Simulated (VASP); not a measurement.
# Gap, carriers and strain in HfS2 (P-3m1), part 5 of 10

Wanted: where the band edges of HfS2 lie, how heavy the carriers are and how strain moves the gap. The start is a computed cell from the Materials Project.

VASP 6.6.1, plane waves and PAW; the level of theory is named at each step.

So far, least gap on mesh and path (eV): step 3 (bands on a dense mesh, PBE) 1.17; step 5 (bands with spin-orbit coupling, PBE, spin-orbit coupling) 1.11.

**7. Dielectric tensor, Born charges and zone-centre modes (continued)**

Level of this step: PBE; plane waves and PAW (Hf_pv, S) (VASP).

From OUTCAR (step 7):

```text
   k-points           NKPTS =    131   k-points in BZ     NKDIM =    131   number of bands    NBANDS=     17

   NELECT =      22.0000    total number of electrons

  Total        0.1542613      0.1542613      0.4316768      0.0000000      0.0000000      0.0000000
  in kB        3.5576215      3.5576227      9.9554660      0.0000000      0.0000000      0.0000000
  external PRESSURE =       5.6902367 kB  Pullay stress =       0.0000000 kB

 POSITION                                       TOTAL-FORCE (eV/Angst)
 -----------------------------------------------------------------------------------
      0.00000      0.00000      0.00000         0.000000      0.000000      0.000000
      1.81983      1.05068      4.61330        -0.000000     -0.000000      0.001972
     -0.00000      2.10136      1.44226         0.000000      0.000000     -0.001972
 -----------------------------------------------------------------------------------
    total drift:                                0.000000     -0.000000      0.000000

 MACROSCOPIC STATIC DIELECTRIC TENSOR (including local field effects in DFT)
 ------------------------------------------------------
           9.798896    -0.000000     0.000000
           0.000000     9.798899    -0.000000
           0.000000     0.000000     4.625246
 ------------------------------------------------------

 PIEZOELECTRIC TENSOR (including local field effects)  for field in x, y, z        (C/m^2)
          XX          YY          ZZ          XY          YZ          ZX
  --------------------------------------------------------------------------------
  x     0.00000     0.00000     0.00000     0.00000     0.00000     0.00000
  y     0.00000     0.00000     0.00000     0.00000     0.00000     0.00000
  z     0.00000     0.00000     0.00000     0.00000     0.00000     0.00000

 BORN EFFECTIVE CHARGES (including local field effects) (in |e|, cummulative output)
 ---------------------------------------------------------------------------------
 ion    1
    1     6.72364     0.00000     0.00000
    2     0.00000     6.72364     0.00000
    3    -0.00000    -0.00000     1.74297
 ion    2
    1    -3.36182     0.00000     0.00000
    2     0.00000    -3.36182     0.00000
    3    -0.00000     0.00000    -0.87148
 ion    3
    1    -3.36182     0.00000     0.00000
    2     0.00000    -3.36182     0.00000
    3     0.00000     0.00000    -0.87148

 Eigenvectors and eigenvalues of the dynamical matrix
 ----------------------------------------------------

   1 f  =    9.616059 THz    60.419481 2PiTHz  320.757202 cm-1    39.768807 meV
             X         Y         Z           dx          dy          dz
      0.000000  0.000000  0.000000    -0.000000   -0.000000   -0.000000
      1.819834  1.050680  4.613299    -0.000000   -0.000000   -0.707107
     -0.000002  2.101362  1.442263     0.000000    0.000000    0.707107

   2 f  =    9.003863 THz    56.572940 2PiTHz  300.336543 cm-1    37.236969 meV
             X         Y         Z           dx          dy          dz
      0.000000  0.000000  0.000000    -0.000000   -0.000000    0.513865
      1.819834  1.050680  4.613299    -0.000000   -0.000000   -0.606606
     -0.000002  2.101362  1.442263     0.000000    0.000000   -0.606606

   3 f  =    7.614357 THz    47.842414 2PiTHz  253.987600 cm-1    31.490435 meV
             X         Y         Z           dx          dy          dz
      0.000000  0.000000  0.000000    -0.000000    0.000000   -0.000000
      1.819834  1.050680  4.613299    -0.000000   -0.707107    0.000000
     -0.000002  2.101362  1.442263     0.000000    0.707107    0.000000

   4 f  =    7.614355 THz    47.842406 2PiTHz  253.987558 cm-1    31.490430 meV
             X         Y         Z           dx          dy          dz
      0.000000  0.000000  0.000000     0.000000   -0.000000    0.000000
      1.819834  1.050680  4.613299    -0.707107    0.000000    0.000000
     -0.000002  2.101362  1.442263     0.707107   -0.000000    0.000000

   5 f  =    4.361038 THz    27.401211 2PiTHz  145.468574 cm-1    18.035796 meV
             X         Y         Z           dx          dy          dz
      0.000000  0.000000  0.000000    -0.000000   -0.512080   -0.000000
      1.819834  1.050680  4.613299     0.000000    0.607361    0.000000
     -0.000002  2.101362  1.442263     0.000000    0.607361    0.000000

   6 f  =    4.361037 THz    27.401206 2PiTHz  145.468550 cm-1    18.035793 meV
             X         Y         Z           dx          dy          dz
      0.000000  0.000000  0.000000     0.512080   -0.000000   -0.000000
      1.819834  1.050680  4.613299    -0.607361    0.000000   -0.000000
     -0.000002  2.101362  1.442263    -0.607361    0.000000   -0.000000

   7 f/i=    0.002771 THz     0.017414 2PiTHz    0.092446 cm-1     0.011462 meV
             X         Y         Z           dx          dy          dz
      0.000000  0.000000  0.000000     0.000000   -0.000000    0.857871
      1.819834  1.050680  4.613299     0.000000   -0.000000    0.363358
     -0.000002  2.101362  1.442263     0.000000   -0.000000    0.363358

   8 f/i=    0.010410 THz     0.065406 2PiTHz    0.347232 cm-1     0.043051 meV
             X         Y         Z           dx          dy          dz
      0.000000  0.000000  0.000000    -0.858938    0.000020    0.000000
      1.819834  1.050680  4.613299    -0.362096    0.000008    0.000000
     -0.000002  2.101362  1.442263    -0.362096    0.000008    0.000000

   9 f/i=    0.010410 THz     0.065406 2PiTHz    0.347232 cm-1     0.043051 meV
             X         Y         Z           dx          dy          dz
      0.000000  0.000000  0.000000     0.000020    0.858938    0.000000
      1.819834  1.050680  4.613299     0.000008    0.362096    0.000000
     -0.000002  2.101362  1.442263     0.000008    0.362096    0.000000

 MACROSCOPIC STATIC DIELECTRIC TENSOR IONIC CONTRIBUTION
 ------------------------------------------------------
          32.212363     0.000000    -0.000000
           0.000000    32.212373     0.000000
          -0.000000     0.000000     0.505902
 ------------------------------------------------------

 ELASTIC MODULI CONTR FROM IONIC RELAXATION (kBar)
 Direction    XX          YY          ZZ          XY          YZ          ZX
 --------------------------------------------------------------------------------
 XX        -444.9846   -301.9568   -615.3419     -0.0000    230.1519      0.0000
 YY        -301.9568   -444.9848   -615.3421      0.0000   -230.1520     -0.0000
 ZZ        -615.3419   -615.3421  -1013.8565      0.0000     -0.0000     -0.0000
 XY          -0.0000      0.0000      0.0000    -71.5140      0.0000    211.3193
 YZ         230.1519   -230.1520     -0.0000      0.0000   -740.6931     -0.0000
 ZX           0.0000     -0.0000     -0.0000    211.3193     -0.0000   -624.4355
 --------------------------------------------------------------------------------

 PIEZOELECTRIC TENSOR IONIC CONTR  for field in x, y, z        (C/m^2)
          XX          YY          ZZ          XY          YZ          ZX
  --------------------------------------------------------------------------------
  x     0.00000     0.00000     0.00000    -0.00000    -0.00000     0.00000
  y    -0.00000     0.00000     0.00000    -0.00000     0.00000     0.00000
  z    -0.00000     0.00000    -0.00000     0.00000    -0.00000    -0.00000

[... 7 parts as in an earlier step ...]

[... 3 further parts left out ...]
```

Energies printed during the response cycles are not total energies of the cell. The dielectric response converges more slowly with the mesh than energies do, so tensor and charges may still move on a finer one.

Numbers from this step:

- bands: 17
- irreducible k-points: 131
- pressure of the cell: 0.5690 GPa
- largest force of the cell: 0.001972 eV/Å
- Fermi energy: 3.058 eV
- valence top at k: 0.08333, 0, 0
- least direct gap at k: 0, 0.25, 0.125
- gap on the k-mesh: 1.181 eV
- least direct gap on the k-mesh: 1.944 eV

Electronic dielectric tensor with local fields:

```
9.80 0.00 0.00
0.00 9.80 0.00
0.00 0.00 4.63
```

Ionic part of the static dielectric tensor:

```
32.21  0.00  0.00
 0.00 32.21  0.00
 0.00  0.00  0.51
```

Born effective charge (e), principal values of the symmetric part by kind of site:

| atom | atoms with these values | low | middle | high | mean |
| --- | --- | --- | --- | --- | --- |
| Hf1 | 1 | 1.74 | 6.72 | 6.72 | 5.06 |
| S2 | 2 | -3.36 | -3.36 | -0.87 | -2.53 |

In full for S2:

```
-3.36  0.00  0.00
 0.00 -3.36  0.00
 0.00  0.00 -0.87
```

Lines of the infrared spectrum (strongest = 100):

| position (cm⁻¹) | lines merged | squared mode dipole, relative |
| --- | --- | --- |
| 145 | 2 | 100 |
| 254 | 2 | 0.0 |
| 300 | 1 | 3.4 |
| 321 | 1 | 0.0 |

Transverse limit, no LO-TO splitting. The modes at Γ (shares of kinetic energy by element, %):

| mode | frequency (cm⁻¹) | symmetry | IR | Hf % | S % |
| --- | --- | --- | --- | --- | --- |
| 1 | -0.3 | acoustic | 5.3e-6 | 74 | 26 |
| 2 | -0.3 | acoustic | 5.3e-6 | 74 | 26 |
| 3 | -0.1 | acoustic | 4.6e-9 | 74 | 26 |
| 4 | 145.5 | Eu | 0.96 | 26 | 74 |
| 5 | 145.5 | Eu | 0.96 | 26 | 74 |
| 6 | 254.0 | Eg | 0 | 0 | 100 |
| 7 | 254.0 | Eg | 0 | 0 | 100 |
| 8 | 300.3 | A2u | 0.064 | 26 | 74 |
| 9 | 320.8 | A1g | 0 | 0 | 100 |

Displacements in mode 5 (145.5 cm⁻¹), the largest set to 1:
```
Hf1  0.00 -0.36  0.00
S2   0.00  1.00  0.00
S3   0.00  1.00  0.00
```

Displacements in mode 8 (300.3 cm⁻¹), the largest set to 1:
```
Hf1  0.00  0.00  0.36
S2   0.00  0.00 -1.00
S3   0.00  0.00 -1.00
```

**8. Bands on the mesh of the strain series**

The unstrained gap is taken on the mesh of the strained cells, so that mesh errors cancel.

INCAR

```
SYSTEM = HfS2
PREC = Accurate
ENCUT = 400
EDIFF = 1E-06
NELM = 100
ISMEAR = 0
SIGMA = 0.02
LREAL = .FALSE.
ALGO = Normal
GGA = PE
NBANDS = 24
LASPH = .TRUE.
LORBIT = 11
LWAVE = .FALSE.
LCHARG = .FALSE.
KPAR = 4
ISIF = 2
```

POSCAR

```
HfS2
1.0
    3.6396640000      0.0000000000      0.0000000000
   -1.8198320000      3.1520420000      0.0000000000
    0.0000000000      0.0000000000      6.0555620000
Hf S
1 2
Direct
    0.0000000000      0.0000000000      0.0000000000
    0.6666670000      0.3333330000      0.7618284402
    0.3333330000      0.6666670000      0.2381715598
```

KPOINTS

```
Automatic mesh
0
Gamma
8 8 6
0 0 0
```

KPOINTS_OPT

```
Line mode
16
Line-mode
Reciprocal
  0.00000000   0.00000000   0.00000000 GAMMA
  0.50000000   0.00000000   0.00000000 M

  0.50000000   0.00000000   0.00000000 M
  0.33333333   0.33333333   0.00000000 K

  0.33333333   0.33333333   0.00000000 K
  0.00000000   0.00000000   0.00000000 GAMMA

  0.00000000   0.00000000   0.00000000 GAMMA
  0.00000000   0.00000000   0.50000000 A

  0.00000000   0.00000000   0.50000000 A
  0.50000000   0.00000000   0.50000000 L

  0.50000000   0.00000000   0.50000000 L
  0.33333333   0.33333333   0.50000000 H

  0.33333333   0.33333333   0.50000000 H
  0.00000000   0.00000000   0.50000000 A

  0.50000000   0.00000000   0.50000000 L
  0.50000000   0.00000000   0.00000000 M

  0.33333333   0.33333333   0.00000000 K
  0.33333333   0.33333333   0.50000000 H
```

PAW data sets: Hf_pv and S (PBE family, release 64).

On the command line:

```bash
> mpirun -np 4 vasp_std
```

Output:

```text
[... set-up lines as in an earlier step ...]
 entering main loop
       N       E                     dE             d eps       ncg     rms          rms(c)
DAV:   1     0.787428224132E+02    0.78743E+02   -0.88981E+03  2408   0.659E+02
DAV:   2    -0.199363406834E+02   -0.98679E+02   -0.94456E+02  2992   0.179E+02
DAV:   3    -0.246942494306E+02   -0.47579E+01   -0.47341E+01  3184   0.334E+01
DAV:   4    -0.247527510937E+02   -0.58502E-01   -0.58493E-01  2920   0.439E+00
DAV:   5    -0.247538728680E+02   -0.11218E-02   -0.11218E-02  3368   0.580E-01    0.486E+01
DAV:   6    -0.230041759028E+02    0.17497E+01   -0.31457E+00  2752   0.753E+00    0.358E+01
DAV:   7    -0.229752400101E+02    0.28936E-01   -0.12687E+00  2984   0.564E+00    0.442E+00
DAV:   8    -0.229146709832E+02    0.60569E-01   -0.24609E-01  2776   0.229E+00    0.137E+00
DAV:   9    -0.229098765252E+02    0.47945E-02   -0.25661E-02  3040   0.820E-01    0.721E-01
DAV:  10    -0.229101572663E+02   -0.28074E-03   -0.48128E-03  2880   0.291E-01    0.436E-01
DAV:  11    -0.229102233518E+02   -0.66085E-04   -0.12550E-04  3112   0.613E-02    0.769E-02
DAV:  12    -0.229102327346E+02   -0.93828E-05   -0.26608E-05  2952   0.240E-02    0.187E-02
DAV:  13    -0.229102359642E+02   -0.32296E-05   -0.55945E-06  3112   0.100E-02    0.591E-03
DAV:  14    -0.229102363547E+02   -0.39050E-06   -0.60189E-07  2600   0.373E-03
   1 F= -.22910236E+02 E0= -.22910236E+02  d E =-.485002E-22
 Start KPOINTS_OPT (optional k-point list driver)
k-point batch [1-50\144]
       N       E                     dE             ncg
DAV:   1    -0.485834720915E+04   -0.27140E+05     2424
DAV:   2    -0.956187761473E+04   -0.47035E+04     3064
DAV:   3    -0.978425449505E+04   -0.22238E+03     3176
DAV:   4    -0.978705732400E+04   -0.28028E+01     2984
DAV:   5    -0.978711066418E+04   -0.53340E-01     3320
DAV:   6    -0.978711200750E+04   -0.13433E-02     3032
DAV:   7    -0.978711204641E+04   -0.38908E-04     3304
DAV:   8    -0.978711204749E+04   -0.10764E-05     2040
DAV:   9    -0.978711204767E+04   -0.18502E-06     2352
[...]
k-point batch [101-144\144]
       N       E                     dE             ncg
DAV:   1     0.130449421172E+03   -0.31090E+05     2120
DAV:   2    -0.406718866069E+04   -0.41976E+04     2784
DAV:   3    -0.426758550279E+04   -0.20040E+03     2736
DAV:   4    -0.427005620699E+04   -0.24707E+01     2648
DAV:   5    -0.427010300459E+04   -0.46798E-01     2904
DAV:   6    -0.427010415727E+04   -0.11527E-02     2640
DAV:   7    -0.427010419121E+04   -0.33943E-04     2888
DAV:   8    -0.427010419216E+04   -0.94505E-06     1848
```

It took 30 s on 4 MPI ranks of Intel Xeon Platinum 8488C (Sapphire Rapids), shared host; peak memory 0.87 GiB; 2 min of CPU time.

Parts of OUTCAR (step 8):

```text
   k-points           NKPTS =     50   k-points in BZ     NKDIM =     50   number of bands    NBANDS=     24

   NELECT =      22.0000    total number of electrons

 E-fermi :   2.9955

 k-point     1 :       0.0000    0.0000    0.0000
  band No.  band energies     occupation
    ...
      7       0.1909      2.00000
      8       0.1909      2.00000
      9       2.8143      2.00000
     10       2.8446      2.00000
     11       2.8447      2.00000
     12       4.9162      0.00000
     13       4.9162      0.00000
     14       5.5397      0.00000
     15       8.3744      0.00000
     16       8.4001      0.00000
    ...

  Total        0.1671801      0.1671802      0.4279367      0.0000000      0.0000000     -0.0000000
  in kB        3.8555607      3.8555619      9.8692092      0.0000000      0.0000000     -0.0000000
  external PRESSURE =       5.8601106 kB  Pullay stress =       0.0000000 kB

 POSITION                                       TOTAL-FORCE (eV/Angst)
 -----------------------------------------------------------------------------------
      0.00000      0.00000      0.00000         0.000000      0.000000      0.000000
      1.81983      1.05068      4.61330        -0.000000     -0.000000      0.003965
     -0.00000      2.10136      1.44226         0.000000      0.000000     -0.003965
 -----------------------------------------------------------------------------------
    total drift:                                0.000000     -0.000000      0.000000

  FREE ENERGIE OF THE ION-ELECTRON SYSTEM (eV)
  ---------------------------------------------------
  free  energy   TOTEN  =       -22.9102363547 eV

  energy  without entropy=      -22.9102363547  energy(sigma->0) =      -22.91023635

[... 8 parts as in an earlier step ...]

[... 8 further parts left out ...]
```

This step gave:

| Property | Result |
| --- | --- |
| SCF cycles | 14 |
| bands | 24 |
| irreducible k-points | 50 |
| free energy (TOTEN) | -22.91 eV |
| Fermi energy | 2.995 eV |
| pressure | 0.5860 GPa |
| least gap on mesh and path | 1.169 eV |
| least direct gap on mesh and path | 1.925 eV |
| valence top at k | 0.06667, 0.06667, 0 |
| least direct gap at k | 0, 0.25, 0.1667 |

The electronic bands at the labelled points (eV, zero at the valence-band top; v1 is the highest filled band, c1 the lowest empty one):

| point | v4 | v3 | v2 | v1 | c1 | c2 | c3 | c4 |
| --- | --- | --- | --- | --- | --- | --- | --- | --- |
| Γ | -2.68 | -0.05 | -0.02 | -0.02 | 2.05 | 2.05 | 2.67 | 5.51 |
| 0.53 of the way | -2.71 | -2.40 | -1.01 | -0.49 | 1.65 | 3.36 | 3.61 | 5.59 |
| M | -2.39 | -2.38 | -1.76 | -1.21 | 1.31 | 4.08 | 4.11 | 6.33 |
| 0.53 of the way | -2.49 | -2.20 | -2.11 | -1.57 | 2.26 | 3.77 | 3.88 | 5.64 |
| K | -3.40 | -2.03 | -2.03 | -1.60 | 2.66 | 3.74 | 3.74 | 5.71 |
| 0.47 of the way | -3.03 | -2.30 | -1.69 | -0.59 | 2.30 | 2.88 | 4.10 | 4.96 |
| Γ | -2.68 | -0.05 | -0.02 | -0.02 | 2.05 | 2.05 | 2.67 | 5.51 |
| 0.47 of the way | -2.67 | -0.73 | -0.07 | -0.07 | 2.03 | 2.03 | 2.83 | 5.67 |
| A | -2.65 | -1.61 | -0.12 | -0.12 | 2.02 | 2.02 | 2.93 | 5.85 |
| 0.47 of the way | -2.44 | -2.08 | -0.90 | -0.74 | 1.68 | 3.22 | 3.80 | 4.96 |
| L | -2.50 | -2.27 | -1.02 | -0.90 | 1.17 | 4.07 | 4.15 | 5.86 |
| 0.47 of the way | -2.39 | -2.37 | -1.75 | -1.14 | 1.88 | 3.87 | 3.91 | 5.59 |
| H | -3.55 | -2.02 | -1.75 | -1.75 | 2.82 | 3.43 | 3.43 | 6.24 |
| 0.53 of the way | -2.53 | -1.94 | -1.51 | -0.70 | 2.45 | 2.49 | 4.12 | 5.19 |
| A | -2.65 | -1.61 | -0.12 | -0.12 | 2.02 | 2.02 | 2.93 | 5.85 |
| jump to L | -2.50 | -2.27 | -1.02 | -0.90 | 1.17 | 4.07 | 4.15 | 5.86 |
| 0.53 of the way | -2.44 | -2.31 | -1.35 | -1.12 | 1.27 | 4.08 | 4.12 | 5.94 |
| M | -2.39 | -2.38 | -1.76 | -1.21 | 1.31 | 4.08 | 4.11 | 6.33 |
| jump to K | -3.40 | -2.03 | -2.03 | -1.60 | 2.66 | 3.74 | 3.74 | 5.71 |
| 0.47 of the way | -3.48 | -1.90 | -1.90 | -1.78 | 2.73 | 3.59 | 3.59 | 5.94 |
| H | -3.55 | -2.02 | -1.75 | -1.75 | 2.82 | 3.43 | 3.43 | 6.24 |

Of the projections kept (Hf, S), the largest for each band there; the rest of the weight can lie on other orbitals:

| point | v4 | v3 | v2 | v1 | c1 | c2 | c3 | c4 |
| --- | --- | --- | --- | --- | --- | --- | --- | --- |
| Γ | S 0.54 | S 0.98 | S 0.93 | S 0.93 | Hf 0.98 | Hf 0.98 | Hf 0.90 | S 0.69 |
| M | S 0.59 | S 0.64 | S 0.85 | S 0.82 | Hf 0.79 | Hf 1.00 | Hf 0.97 | Hf 0.89 |
| K | S 0.62 | S 0.73 | S 0.73 | S 0.77 | Hf 0.98 | Hf 0.79 | Hf 0.79 | Hf 0.88 |
| Γ | S 0.54 | S 0.98 | S 0.93 | S 0.93 | Hf 0.98 | Hf 0.98 | Hf 0.90 | S 0.69 |
| A | S 0.53 | S 0.96 | S 0.94 | S 0.94 | Hf 0.98 | Hf 0.98 | Hf 0.81 | Hf 0.62 |
| L | S 0.60 | S 0.66 | S 0.82 | S 0.86 | Hf 0.85 | Hf 1.00 | Hf 0.98 | Hf 0.60 |

The value for the least gap on mesh and path stays at 1.17 eV, as in step 3 (changed since: k-mesh 8×8×6 and points per path segment 16).

(Continued in part 6 of 10.)

[Lines on the potential files, build, host, timing and source positions are cut from VASP's logs without a mark.]

[Logs are printed without paths, hosts, clocks, repeated set-up lines and the standing remarks that a program may print on its own settings, such as how far it seeks lower states.]

[Hosts, paths, dates, database ids (printed as entryN), source tags and the programs' standing remarks are cut or masked in the printed files.]

[In band tables of VASP the shares of atoms and orbitals are scaled to a sum of 1 inside the atoms' spheres.]

[Gaps and slopes under strain along one axis are those of the sampled path and mesh points; where strain splits equal valleys, another of them can be the edge.]
